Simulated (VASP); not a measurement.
# TcIr (P-6m2) in VASP: a series of runs

Runs on TcIr. Level: r2SCAN. Tasks: single point.

All numbers are computed with VASP 6.6.1; they aren't measurements. Logs are shortened: lines on timing, memory, paths and dates and some standing lists are left out, and cuts for length are marked.

## 1. The cell of the first run

Symmetry: P-6m2, No. 187, hexagonal system. The conventional cell has a = 2.740 Å, b = 2.740 Å, c = 4.355 Å, α = 90.00°, β = 90.00°, γ = 120.00°. Tc (site symmetry -6m2) has 6 Ir at 2.69 Å and 6 Tc at 2.74 Å within 3.5 Å. Ir (site symmetry -6m2) has 6 Tc at 2.69 Å and 6 Ir at 2.74 Å within 3.5 Å.

## 2. Single point, r2SCAN

File POSCAR:

```
TcIr
1.0
    2.7399060000      0.0000000000      0.0000000000
   -1.3699530000      2.3728280000      0.0000000000
    0.0000000000      0.0000000000      4.3554610000
Tc Ir
1 1
Direct
    0.3333333333      0.6666666667      0.0000000000
    0.6666666667      0.3333333333      0.5000000000
```

File INCAR.step1:

```
SYSTEM = TcIr
PREC = Accurate ; ENCUT = 520
ISMEAR = 1 ; SIGMA = 0.05
LREAL = .False. ; LASPH = .True.
NELM = 80 ; NBANDS = 18
GGA = PE ; ALGO = Normal
EDIFF = 1E-4 ; LWAVE = .True.
LCHARG = .False.
```

File INCAR.step2:

```
SYSTEM = TcIr
PREC = Accurate ; ENCUT = 520
EDIFF = 1E-7 ; ISMEAR = 1
SIGMA = 0.05 ; LREAL = .False.
LASPH = .True. ; NELM = 80
ALGO = Normal ; ISIF = 2
LWAVE = .False. ; LCHARG = .False.
METAGGA = R2SCAN ; LMIXTAU = .True.
NBANDS = 18 ; ISTART = 1
```

File KPOINTS:

```
regular mesh
0
Gamma
  10 10 5
  0 0 0
```

Potentials or basis: VASP PAW PBE potentials, release 64 (Tc_pv, Ir).

Launch:

```bash
$ cat potpaw_PBE.64/Tc_pv/POTCAR potpaw_PBE.64/Ir/POTCAR > POTCAR
$ cp INCAR.step1 INCAR
$ mpirun -np 1 vasp_std > vasp.out
$ cp INCAR.step2 INCAR
$ mpirun -np 1 vasp_std > vasp.out
```

OUTCAR:

```text
SYSTEM = TcIr
   PREC = Accurate
   ENCUT = 520
   EDIFF = 1E-7
   ISMEAR = 1
   LREAL = .False.
   LASPH = .True.
   NELM = 80
   ISIF = 2
   METAGGA = R2SCAN
   ISTART = 1

 ion  position               nearest neighbor table
   1  0.333  0.667  0.000-   2 2.69   2 2.69   2 2.69   2 2.69   2 2.69   2 2.69
   2  0.667  0.333  0.500-   1 2.69   1 2.69   1 2.69   1 2.69   1 2.69   1 2.69

  LATTYP: Found a hexagonal cell.
 ALAT       =     2.7399060000
 C/A-ratio  =     1.5896388416

  Lattice vectors:

 A1 = (   2.7399060000,   0.0000000000,   0.0000000000)
 A2 = (  -1.3699530000,   2.3728280000,   0.0000000000)
 A3 = (   0.0000000000,   0.0000000000,   4.3554610000)

Analysis of symmetry for initial positions (statically):
=====================================================================
 Subroutine PRICEL returns:
 Original cell was already a primitive cell.

 Routine SETGRP: Setting up the symmetry group for a
 hexagonal supercell.

 Subroutine GETGRP returns: Found 12 space group operations
 (whereof 12 operations were pure point group operations)
 out of a pool of 24 trial point group operations.

The static configuration has the point symmetry D_3h.

Analysis of symmetry for dynamics (positions and initial velocities):
=====================================================================
 Subroutine PRICEL returns:
 Original cell was already a primitive cell.

 Routine SETGRP: Setting up the symmetry group for a
 hexagonal supercell.

 Subroutine GETGRP returns: Found 12 space group operations
 (whereof 12 operations were pure point group operations)
 out of a pool of 24 trial point group operations.

The dynamic configuration has the point symmetry D_3h.

 Subroutine INISYM returns: Found 12 space group operations
 (whereof 12 operations are pure point group operations),
 and found     1 'primitive' translations

----------------------------------------------------------------------------------------

                                     Primitive cell

  volume of cell :      28.3163

  direct lattice vectors                    reciprocal lattice vectors
     2.739906000  0.000000000  0.000000000     0.364976025  0.210719024  0.000000000
    -1.369953000  2.372828000  0.000000000     0.000000000  0.421438048  0.000000000
     0.000000000  0.000000000  4.355461000     0.000000000  0.000000000  0.229596821

  length of vectors
     2.739906000  2.739905827  4.355461000     0.421438021  0.421438048  0.229596821

  position of ions in fractional coordinates (direct lattice)
     0.333333333  0.666666667  0.000000000
     0.666666667  0.333333333  0.500000000

  ion indices of the primitive-cell ions
   primitive index   ion index
                 1           1
                 2           2

----------------------------------------------------------------------------------------

 KPOINTS: regular mesh

Automatic generation of k-mesh.
 Grid dimensions read from file:
 generate k-points for:   10   10    5

 Generating k-lattice:

  Cartesian coordinates                     Fractional coordinates (reciprocal lattice)
     0.036497602  0.021071902  0.000000000     0.100000000  0.000000000  0.000000000
     0.000000000  0.042143805  0.000000000     0.000000000  0.100000000  0.000000000
     0.000000000  0.000000000  0.045919364     0.000000000  0.000000000  0.200000000

  Length of vectors
     0.042143802  0.042143805  0.045919364

  Shift w.r.t. Gamma in fractional coordinates (k-lattice)
     0.000000000  0.000000000  0.000000000

 Subroutine IBZKPT returns following result:
 ===========================================

 Found     42 irreducible k-points:

 Following reciprocal coordinates:
            Coordinates               Weight
  0.000000  0.000000  0.000000      1.000000
  0.100000 -0.000000  0.000000      6.000000
  0.200000 -0.000000  0.000000      6.000000
  0.300000 -0.000000  0.000000      6.000000
  0.400000  0.000000  0.000000      6.000000
  0.500000 -0.000000  0.000000      3.000000
[... 16 lines left out ...]
  0.300000  0.100000  0.200000     24.000000
  0.400000  0.100000  0.200000     24.000000
 [... further k-points ...]
   k-points           NKPTS =     42   k-points in BZ     NKDIM =     42   number of bands    NBANDS=     18
   number of dos      NEDOS =    301   number of ions     NIONS =      2
   total plane-waves  NPLWV =  12800
   dimension x,y,z NGX =    20 NGY =   20 NGZ =   32
   dimension x,y,z NGXF=    40 NGYF=   40 NGZF=   64
   ions per type =               1   1
   NGX,Y,Z   is equivalent  to a cutoff of  12.14, 12.14, 12.21 a.u.
   NGXF,Y,Z  is equivalent  to a cutoff of  24.27, 24.27, 24.43 a.u.
 SYSTEM =  TcIr
   PREC   = accura    normal or accurate (medium, high low for compatibility)
   ISTART =      1    job   : 0-new  1-cont  2-samecut
   ICHARG =      0    charge: 1-file 2-atom 10-const
   ISPIN  =      1    spin polarized calculation?
   LNONCOLLINEAR =      F non collinear calculations
   LSORBIT =      F    spin-orbit coupling
   LASPH  =      T    aspherical Exc in radial PAW
   ENCUT  =  520.0 eV  38.22 Ry    6.18 a.u.   5.09  5.09  8.10*2*pi/ulx,y,z
   NELM   =     80;   NELMIN=  2; NELMDL=  0     # of ELM steps
   EDIFF  = 0.1E-06   stopping-criterion for ELM
   LREAL  =      F    real-space projection
   EDIFFG = 0.1E-05   stopping-criterion for IOM
   NSW    =      0    number of steps for IOM
   IBRION =     -1    ionic relax: 0-MD 1-quasi-New 2-CG
   NFREE  =      0    steps in history (QN), initial steepest desc. (CG)
   ISIF   =      2    stress and relaxation
   ISYM   =      2    0-nonsym 1-usesym 2-fastsym
   POTIM  = 0.5000    time-step for ionic-motion
   TEBEG  =    0.0;   TEEND  =   0.0 temperature during run
   PSTRESS=    0.0 pullay stress
   NELECT =      22.0000    total number of electrons
   NUPDOWN=      -1.0000    fix difference up-down
   EMIN   =  10.00;   EMAX   =-10.00  energy-range for DOS
   EFERMI =   0.00;   METHOD = LEGACY
   ISMEAR =     1;   SIGMA  =   0.05  broadening in eV -4-tet -1-fermi 0-gaus
   EFERMI_NEDOS =   21; number of points for ismear=-14 and -15
   IALGO  =     38    algorithm
   IMIX   =      4    mixing-type and parameters
     AMIX     =   0.40;   BMIX     =  1.00
     AMIX_MAG =   1.60;   BMIX_MAG =  1.00
  volume/ion in A,a.u.               =      14.16        95.54
  Fermi-wavevector in a.u.,A,eV,Ry     =   1.505002  2.844041 30.817613  2.265031
  Thomas-Fermi vector in A             =   2.615908
   LORBIT       =      0    0 simple, 1 ext, 2 COOP (PROOUT), +10 PAW based schemes
   METAGGA = R2SCAN    functional components
   LHFCALC =     F    Hartree Fock is set to
   AEXX    =    0.0000 exact exchange contribution
   IVDW    =     0    specifies the selected vdW correction
   LEPSILON=     F    determine dielectric tensor
   LRPA    =     F    only Hartree local field effects (RPA)
 non-spin polarized calculation
 Methfessel and Paxton  Order N= 1 SIGMA  =   0.05
  energy-cutoff  :      520.00
  volume of cell :       28.32
 maximum number of plane-waves:       776
   NGX = 11   NGY = 11   NGZ = 17

 number of electron      21.9999999 magnetization

 Free energy of the ion-electron system (eV)
  ---------------------------------------------------
  ext. energy  EPLUGINS =         0.00000000
  ---------------------------------------------------
  free energy    TOTEN  =       -78.82156587 eV

  energy without entropy =      -78.82100943  energy(sigma->0) =      -78.82138039

 E-fermi :  11.6585     XC(G=0): -15.2681

 val. band max:       11.6495877651   @ k =   0.4000   0.1000   0.4000
 cond. band min:      11.7218028123   @ k =   0.3000  -0.0000   0.0000
 fundamental gap:      0.0722150472
 Fermi energy:        11.6584565723

 k-point     1 :       0.0000    0.0000    0.0000
  band No.  band energies     occupation
      1     -29.0189      2.00000
      2     -28.3429      2.00000
      3     -28.3429      2.00000
      4       1.4032      2.00000
      5       4.5383      2.00000
      6       8.0734      2.00000
[... 10 lines left out ...]
     17      26.4754      0.00000
     18      28.9985      0.00000

 k-point     2 :       0.1000   -0.0000    0.0000
  band No.  band energies     occupation
      1     -29.0064      2.00000
      2     -28.4433      2.00000
      3     -28.3656      2.00000
      4       1.8087      2.00000
      5       4.8342      2.00000
      6       7.6696      2.00000
[... 10 lines left out ...]
     17      27.1812      0.00000
     18      29.4635      0.00000

 k-point     3 :       0.2000   -0.0000    0.0000
  band No.  band energies     occupation
      1     -28.9736      2.00000
      2     -28.7013      2.00000
      3     -28.4246      2.00000
      4       2.8883      2.00000
      5       5.4233      2.00000
      6       7.1397      2.00000
[... 10 lines left out ...]
     17      27.3880      0.00000
     18      29.3937      0.00000

 k-point     4 :       0.3000   -0.0000    0.0000
  band No.  band energies     occupation
      1     -29.0108      2.00000
      2     -28.9326      2.00000
      3     -28.4968      2.00000
      4       4.0492      2.00000
      5       5.4831      2.00000
      6       6.4550      2.00000
[... 10 lines left out ...]
     17      24.0092      0.00000
     18      27.6046      0.00000

 k-point     5 :       0.4000    0.0000    0.0000
  band No.  band energies     occupation
      1     -29.2543      2.00000
      2     -28.8992      2.00000
      3     -28.5547      2.00000
      4       4.3056      2.00000
      5       5.4835      2.00000
      6       5.5892      2.00000
[... 10 lines left out ...]
     17      22.5628      0.00000
     18      25.2660      0.00000

 k-point     6 :       0.5000   -0.0000    0.0000
  band No.  band energies     occupation
      1     -29.3458      2.00000
      2     -28.8863      2.00000
      3     -28.5766      2.00000
      4       4.2253      2.00000
      5       5.2915      2.00000
      6       5.4956      2.00000
[... 10 lines left out ...]
     17      23.5540      0.00000
     18      24.2783      0.00000

 k-point     7 :       0.1000    0.1000    0.0000
  band No.  band energies     occupation
      1     -28.9837      2.00000
      2     -28.6149      2.00000
      3     -28.4140      2.00000
      4       2.5647      2.00000
      5       5.3233      2.00000
      6       7.1413      2.00000
[... 10 lines left out ...]
     17      27.9615      0.00000
     18      29.7910      0.00000

 k-point     8 :       0.2000    0.1000    0.0000
  band No.  band energies     occupation
      1     -28.9468      2.00000
      2     -28.8806      2.00000
      3     -28.4978      2.00000
      4       3.8108      2.00000
      5       5.7614      2.00000
      6       6.8040      2.00000
[... 10 lines left out ...]
     17      25.7735      0.00000
     18      27.4577      0.00000
[... 229 lines left out ...]
     17      24.1538      0.00000
     18      26.3199      0.00000

 k-point    20 :       0.5000   -0.0000    0.2000
  band No.  band energies     occupation
      1     -29.3427      2.00000
      2     -28.8844      2.00000
      3     -28.5776      2.00000
      4       4.1129      2.00000
      5       4.9011      2.00000
      6       6.4512      2.00000
[... 10 lines left out ...]
     17      23.2823      0.00000
     18      25.4324      0.00000

 k-point    21 :       0.1000    0.1000    0.2000
  band No.  band energies     occupation
      1     -28.9918      2.00000
      2     -28.6140      2.00000
      3     -28.4144      2.00000
      4       2.9140      2.00000
      5       5.5271      2.00000
      6       7.1506      2.00000
[... 10 lines left out ...]
     17      27.5787      0.00000
     18      29.3872      0.00000

 k-point    22 :       0.2000    0.1000    0.2000
  band No.  band energies     occupation
      1     -28.9513      2.00000
      2     -28.8785      2.00000
      3     -28.4983      2.00000
      4       4.0239      2.00000
      5       5.9451      2.00000
      6       6.5739      2.00000
[... 10 lines left out ...]
     17      26.3519      0.00000
     18      27.8762      0.00000

 k-point    23 :       0.3000    0.1000    0.2000
  band No.  band energies     occupation
      1     -29.1360      2.00000
      2     -28.9098      2.00000
      3     -28.5821      2.00000
      4       4.5499      2.00000
      5       5.5977      2.00000
      6       6.2998      2.00000
[... 10 lines left out ...]
     17      24.7536      0.00000
     18      25.9451      0.00000

 k-point    24 :       0.4000    0.1000    0.2000
  band No.  band energies     occupation
      1     -29.2916      2.00000
      2     -28.8844      2.00000
      3     -28.6335      2.00000
      4       4.4203      2.00000
      5       5.1825      2.00000
      6       6.5147      2.00000
[... 10 lines left out ...]
     17      23.9337      0.00000
     18      24.5166      0.00000

 [... further k-points ...]
[... 5 lines left out ...]
  --------------------------------------------------------------------------------------
  -------------------------------------------------------------------------------------
  Total       -0.0454460     -0.0454460     -0.1798553      0.0000000     -0.0000000      0.0000000
  in kB       -2.5714052     -2.5714048    -10.1764834      0.0000000     -0.0000000      0.0000000
  external PRESSURE =      -5.1064312 kB  Pullay stress =       0.0000000 kB

 VOLUME and BASIS-vectors are now :
 -----------------------------------------------------------------------------
  energy-cutoff  :      520.00
  volume of cell :       28.32
      direct lattice vectors                 reciprocal lattice vectors
     2.739906000  0.000000000  0.000000000     0.364976025  0.210719024  0.000000000
    -1.369953000  2.372828000  0.000000000     0.000000000  0.421438048  0.000000000
     0.000000000  0.000000000  4.355461000     0.000000000  0.000000000  0.229596821

 POSITION                                       TOTAL-FORCE (eV/Angst)
 -----------------------------------------------------------------------------------
     -0.00000      1.58189      0.00000        -0.000000      0.000000      0.000000
      1.36995      0.79094      2.17773         0.000000     -0.000000      0.000000
 -----------------------------------------------------------------------------------
    total drift:                               -0.000000     -0.000001     -0.000000

  FREE ENERGIE OF THE ION-ELECTRON SYSTEM (eV)
  ---------------------------------------------------
  free  energy   TOTEN  =       -78.8215658686 eV

  energy  without entropy=      -78.8210094313  energy(sigma->0) =      -78.82138039
```

Run time: 56 s. Hardware: 1 thread of Intel Xeon Platinum 8375C at 2.90GHz (Ice Lake), shared host; peak memory 0.16 GiB.

Results:

```
Free energy            : -78.8216 eV
Pressure               : -0.5 GPa
Band gap on the k mesh : zero (bands 11 and 12 overlap by 2.77 eV)
```

Levels at points of the mesh, in eV from the Fermi level:
```csv
k point,band 8,band 9,band 10,band 11,band 12,band 13,band 14,band 15
"(0.00, 0.00, 0.00)",-2.77,-1.87,-1.87,-1.64,-1.64,0.45,1.57,1.57
"(0.50, 0.00, 0.00)",-2.56,-2.47,-1.83,0.93,2.29,2.84,4.01,5.82
```

Caveat: the PAW data sets were made with another functional, which shifts forces and pressure a little; spin-orbit coupling is left out, which moves the levels of the heavy elements.

## 3. Single point, r2SCAN

POSCAR is that of step 2.

File INCAR.step1:

```
ALGO = Normal
EDIFF = 1E-5
ENCUT = 660
GGA = PE
GGA_COMPAT = F
ISMEAR = 1
LASPH = T
LCHARG = F
LREAL = F
LWAVE = T
NBANDS = 23
NELM = 120
PREC = Accurate
SIGMA = 0.2
```

File INCAR.step2:

```
ALGO = Normal
EDIFF = 1E-6
ENCUT = 660
GGA_COMPAT = F
ISIF = 2
ISMEAR = 1
ISTART = 1
LASPH = T
LCHARG = T
LELF = T
LMIXTAU = T
LREAL = F
LVHAR = T
LWAVE = F
METAGGA = R2SCAN
NBANDS = 23
NELM = 120
PREC = Accurate
SIGMA = 0.2
```

File KPOINTS:

```
k-points
0
Gamma
  10 10 5
```

Potentials or basis: VASP PAW PBE potentials, release 64 (Tc_sv, Ir_sv_GW).

Launch:

```bash
$ cat potpaw_PBE.64/Tc_sv/POTCAR potpaw_PBE.64/Ir_sv_GW/POTCAR > POTCAR
$ cp INCAR.step1 INCAR
$ mpirun -np 1 vasp_std > vasp.out
$ cp INCAR.step2 INCAR
$ mpirun -np 1 vasp_std > vasp.out
```

Run time: 2.8 min. Hardware: 1 thread of AMD EPYC 7R43 (Zen 3), shared host; peak memory 0.17 GiB.

It converged, with:

| Item | Value |
| --- | --- |
| Free energy | -79.3589 eV |
| Pressure | -2.0 GPa |
| Band gap on the k mesh | zero (bands 16 and 17 overlap by 2.77 eV) |

Stress tensor (GPa, compression positive):
```
-1.87  0.00  0.00
 0.00 -1.87  0.00
 0.00  0.00 -2.24
```

Levels at points of the mesh, in eV from the Fermi level:
| k point | band 14 | band 15 | band 16 | band 17 | band 18 | band 19 |
| --- | --- | --- | --- | --- | --- | --- |
| (0.00, 0.00, 0.00) | -1.90 | -1.90 | -1.67 | -1.67 | 0.46 | 1.54 |
| (0.50, 0.00, 0.00) | -2.49 | -1.85 | 0.91 | 2.27 | 2.80 | 4.00 |

Caveat: the PAW data sets were made with another functional, which shifts forces and pressure a little; spin-orbit coupling is left out, which moves the levels of the heavy elements.

## 4. Single point, r2SCAN

POSCAR is that of step 3.

File INCAR.step1:

```
SYSTEM = TcIr
PREC = Accurate ; ENCUT = 660
ISMEAR = 1 ; SIGMA = 0.05
LREAL = .False. ; LASPH = .True.
NELM = 120 ; NBANDS = 23
GGA = PE ; ALGO = Normal
EDIFF = 1E-5 ; LWAVE = .True.
LCHARG = .False. ; GGA_COMPAT = .False.
```

File INCAR.step2:

```
SYSTEM = TcIr
PREC = Accurate ; ENCUT = 660
EDIFF = 1E-6 ; ISMEAR = 1
SIGMA = 0.05 ; LREAL = .False.
LASPH = .True. ; NELM = 120
ALGO = Normal ; ISIF = 2
LWAVE = .False. ; LCHARG = .False.
METAGGA = R2SCAN ; LMIXTAU = .True.
NBANDS = 23 ; ISTART = 1
GGA_COMPAT = .False.
```

File KPOINTS:

```
regular mesh
0
Gamma
  10 10 5
  0 0 0
```

Launch:

```bash
$ cat potpaw_PBE.64/Tc_sv/POTCAR potpaw_PBE.64/Ir_sv_GW/POTCAR > POTCAR
$ cp INCAR.step1 INCAR
$ mpirun -np 1 vasp_std > vasp.out
$ cp INCAR.step2 INCAR
$ mpirun -np 1 vasp_std > vasp.out
```

Run time: 71 s. Hardware: 1 thread of Intel Xeon 6975P-C (Granite Rapids), shared host; peak memory 0.19 GiB.

It converged, with:

```yaml
Free_energy: -79.3581 eV
Pressure: -2.0 GPa
Band_gap_on_the_k_mesh: zero (bands 16 and 17 overlap by 2.78 eV)
```

Stress tensor (GPa, compression positive):
```
-1.81  0.00  0.00
 0.00 -1.81  0.00
 0.00  0.00 -2.43
```

Levels at points of the mesh, in eV from the Fermi level:
```csv
k point,band 13,band 14,band 15,band 16,band 17,band 18,band 19,band 20
"(0.00, 0.00, 0.00)",-2.77,-1.87,-1.87,-1.65,-1.65,0.48,1.56,1.56
"(0.50, 0.00, 0.00)",-2.55,-2.47,-1.83,0.94,2.29,2.82,4.03,5.82
```

Caveat: the PAW data sets were made with another functional, which shifts forces and pressure a little; spin-orbit coupling is left out, which moves the levels of the heavy elements.

## 5. Overview

```csv
potentials or basis,cutoff (eV),smearing,gap on the mesh (eV),pressure (GPa)
"VASP PAW PBE potentials, release 64 (Tc_pv, Ir)",520,methfessel-paxton 0.05 eV,none,-0.5
"VASP PAW PBE potentials, release 64 (Tc_sv, Ir_sv_GW)",660,methfessel-paxton 0.2 eV,none,-2.0
"VASP PAW PBE potentials, release 64 (Tc_sv, Ir_sv_GW)",660,methfessel-paxton 0.05 eV,none,-2.0
```

Alike in all rows: task single point; level r2SCAN; no spin polarisation; cell as given; k mesh 10 × 10 × 5.

Caveats: the PAW data sets were made with another functional, which shifts forces and pressure a little; spin-orbit coupling is left out, which moves the levels of the heavy elements.

Absolute energies hang on the potentials; compare differences alone.
